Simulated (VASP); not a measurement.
# La3Tl (Pm-3m) in VASP: further runs, part 2 of 2

VASP 6.6.1. Earlier steps stand in the parts before.

## 3. Electric field gradients, PBE

Input file INCAR:

```
SYSTEM = La3Tl
  PREC = Accurate
  ENCUT = 520
  EDIFF = 1E-8
  ISMEAR = -1
  SIGMA = 0.08
  LREAL = .False.
  LASPH = .True.
  NELM = 100
  ALGO = Normal
  ISIF = 2
  LWAVE = .False.
  LCHARG = .False.
  GGA = PE
  LEFG = .True.
  NBANDS = 31
```

Input file KPOINTS:

```
regular mesh
0
Gamma
  7 7 7
  0 0 0
```

Input file POSCAR:

```
La3Tl
1.0
    5.0600000000      0.0000000000      0.0000000000
    0.0000000000      5.0600000000      0.0000000000
    0.0000000000      0.0000000000      5.0600000000
La Tl
3 1
Direct
    0.0000000000      0.5000000000      0.5000000000
    0.5000000000      0.0000000000      0.5000000000
    0.5000000000      0.5000000000      0.0000000000
    0.0000000000      0.0000000000      0.0000000000
```

Potentials or basis: VASP PAW PBE potentials, release 64 (La, Tl_d).

Started as:

```sh
$ cat potpaw_PBE.64/La/POTCAR potpaw_PBE.64/Tl_d/POTCAR > POTCAR
$ mpirun -np 1 vasp_std > vasp.out
```

OUTCAR:

```text
SYSTEM = La3Tl
   PREC = Accurate
   ENCUT = 520
   EDIFF = 1E-8
   ISMEAR = -1
   LREAL = .False.
   LASPH = .True.
   NELM = 100
   ISIF = 2
   GGA = PE

 ion  position               nearest neighbor table
   1  0.000  0.500  0.500-   2 3.58   3 3.58   4 3.58   3 3.58   4 3.58   2 3.58   4 3.58   4 3.58
                             2 3.58   3 3.58   3 3.58   2 3.58
   2  0.500  0.000  0.500-   1 3.58   3 3.58   4 3.58   3 3.58   4 3.58   1 3.58   3 3.58   3 3.58
                             1 3.58   4 3.58   4 3.58   1 3.58
   3  0.500  0.500  0.000-   1 3.58   2 3.58   4 3.58   1 3.58   2 3.58   2 3.58   4 3.58   2 3.58
                             1 3.58   4 3.58   1 3.58   4 3.58
   4  0.000  0.000  0.000-   1 3.58   2 3.58   3 3.58   1 3.58   2 3.58   1 3.58   3 3.58   1 3.58
                             2 3.58   3 3.58   2 3.58   3 3.58

  LATTYP: Found a simple cubic cell.
 ALAT       =     5.0600000000

  Lattice vectors:

 A1 = (   5.0600000000,   0.0000000000,   0.0000000000)
 A2 = (   0.0000000000,   5.0600000000,   0.0000000000)
 A3 = (   0.0000000000,   0.0000000000,   5.0600000000)

Analysis of symmetry for initial positions (statically):
=====================================================================
 Subroutine PRICEL returns:
 Original cell was already a primitive cell.

 Routine SETGRP: Setting up the symmetry group for a
 simple cubic supercell.

 Subroutine GETGRP returns: Found 48 space group operations
 (whereof 48 operations were pure point group operations)
 out of a pool of 48 trial point group operations.

The static configuration has the point symmetry O_h .

Analysis of symmetry for dynamics (positions and initial velocities):
[... 848 lines left out ...]
  FORCE on cell =-STRESS in cart. coord.  units (eV):
  Direction    XX          YY          ZZ          XY          YZ          ZX
  --------------------------------------------------------------------------------------
  -------------------------------------------------------------------------------------
  Total        0.4784329      0.4784329      0.4784329     -0.0000000      0.0000000      0.0000000
  in kB        5.9167077      5.9167077      5.9167077     -0.0000000      0.0000000      0.0000000
  external PRESSURE =       5.9167077 kB  Pullay stress =       0.0000000 kB

 VOLUME and BASIS-vectors are now :
 -----------------------------------------------------------------------------
  energy-cutoff  :      520.00
  volume of cell :      129.55
      direct lattice vectors                 reciprocal lattice vectors
     5.060000000  0.000000000  0.000000000     0.197628458  0.000000000  0.000000000
     0.000000000  5.060000000  0.000000000     0.000000000  0.197628458  0.000000000
     0.000000000  0.000000000  5.060000000     0.000000000  0.000000000  0.197628458

 POSITION                                       TOTAL-FORCE (eV/Angst)
 -----------------------------------------------------------------------------------
      0.00000      2.53000      2.53000         0.000000      0.000000      0.000000
      2.53000      0.00000      2.53000         0.000000      0.000000      0.000000
      2.53000      2.53000      0.00000         0.000000      0.000000      0.000000
      0.00000      0.00000      0.00000         0.000000      0.000000      0.000000
 -----------------------------------------------------------------------------------
    total drift:                                0.000000     -0.000000     -0.000000

  FREE ENERGIE OF THE ION-ELECTRON SYSTEM (eV)
  ---------------------------------------------------
  free  energy   TOTEN  =       -17.9149114533 eV

  energy  without entropy=      -17.8005234860  energy(sigma->0) =      -17.85771747

 Electric field gradients (V/A^2)
---------------------------------------------------------------------
 ion       V_xx      V_yy      V_zz      V_xy      V_xz      V_yz
---------------------------------------------------------------------
   1     129.224   -64.612   -64.612     0.000     0.000     0.000
   2     -64.612   129.224   -64.612     0.000    -0.000    -0.000
   3     -64.612   -64.612   129.224    -0.000    -0.000     0.000
   4       0.000     0.000     0.000     0.000     0.000    -0.000
---------------------------------------------------------------------

 Electric field gradients after diagonalization (V/A^2)
 (convention: |V_zz| > |V_xx| > |V_yy|)
----------------------------------------------------------------------
 ion       V_xx      V_yy      V_zz     asymmetry (V_yy - V_xx)/ V_zz
----------------------------------------------------------------------
   1     -64.612   -64.612   129.224       0.000
   2     -64.612   -64.612   129.224       0.000
   3     -64.612   -64.612   129.224       0.000
   4       0.000     0.000     0.000      -0.050
----------------------------------------------------------------------

           NMR quadrupolar parameters

 Cq : quadrupolar parameter    Cq=e*Q*V_zz/h
 eta: asymmetry parameters     (V_yy - V_xx)/ V_zz
 Q  : nuclear electric quadrupole moment in mb (millibarn)
----------------------------------------------------------------------
 ion       Cq(MHz)       eta       Q (mb)
----------------------------------------------------------------------
   1       0.312       0.000       1.000
   2       0.312       0.000       1.000
   3       0.312       0.000       1.000
   4       0.000      -0.050       1.000
----------------------------------------------------------------------
```

OSZICAR:

```text
N       E                     dE             d eps       ncg     rms          rms(c)
DAV:   1     0.585125564855E+03    0.58513E+03   -0.16700E+04  1240   0.210E+03
DAV:   2     0.125171564451E+03   -0.45995E+03   -0.44575E+03  1744   0.380E+02
DAV:   3    -0.242799201271E+01   -0.12760E+03   -0.12416E+03  2114   0.216E+02
DAV:   4    -0.165484880952E+02   -0.14120E+02   -0.13651E+02  2320   0.836E+01
DAV:   5    -0.180906489632E+02   -0.15422E+01   -0.15061E+01  2448   0.259E+01    0.542E+00
DAV:   6    -0.178946926271E+02    0.19596E+00   -0.30627E+00  2096   0.110E+01    0.295E+00
DAV:   7    -0.179091078552E+02   -0.14415E-01   -0.34960E-01  2352   0.519E+00    0.154E+00
DAV:   8    -0.179142634530E+02   -0.51556E-02   -0.65757E-02  2248   0.191E+00    0.165E-01
DAV:   9    -0.179147731340E+02   -0.50968E-03   -0.54057E-03  2296   0.640E-01    0.986E-02
DAV:  10    -0.179149155507E+02   -0.14242E-03   -0.75467E-04  2368   0.227E-01    0.374E-02
DAV:  11    -0.179149102390E+02    0.53117E-05   -0.71004E-05  2368   0.726E-02    0.884E-03
DAV:  12    -0.179149118643E+02   -0.16253E-05   -0.11153E-05  2360   0.303E-02    0.312E-03
DAV:  13    -0.179149115662E+02    0.29812E-06   -0.16175E-06  2304   0.107E-02    0.648E-04
DAV:  14    -0.179149114582E+02    0.10795E-06   -0.26510E-07  2112   0.393E-03    0.367E-04
DAV:  15    -0.179149114533E+02    0.48676E-08   -0.41616E-08  1312   0.173E-03
   1 F= -.17914911E+02 E0= -.17857717E+02  d E =-.114388E+00
```

It took 84 s on 1 thread of Intel Xeon Platinum 8488C (Sapphire Rapids), shared host; peak memory 0.29 GiB.

What came out:

| Property | Result |
| --- | --- |
| Free energy | -17.9149 eV |
| Pressure | 0.6 GPa |
| Band gap on the k mesh | none (metal or under the smearing width) |

Electric field gradients, principal values (V/Å²):
```
atom      Vxx      Vyy      Vzz
1 La  -64.612  -64.612  129.224
2 La  -64.612  -64.612  129.224
3 La  -64.612  -64.612  129.224
4 Tl    0.000    0.000    0.000
```

Spin-orbit coupling is left out, which matters for the levels of La, Tl.
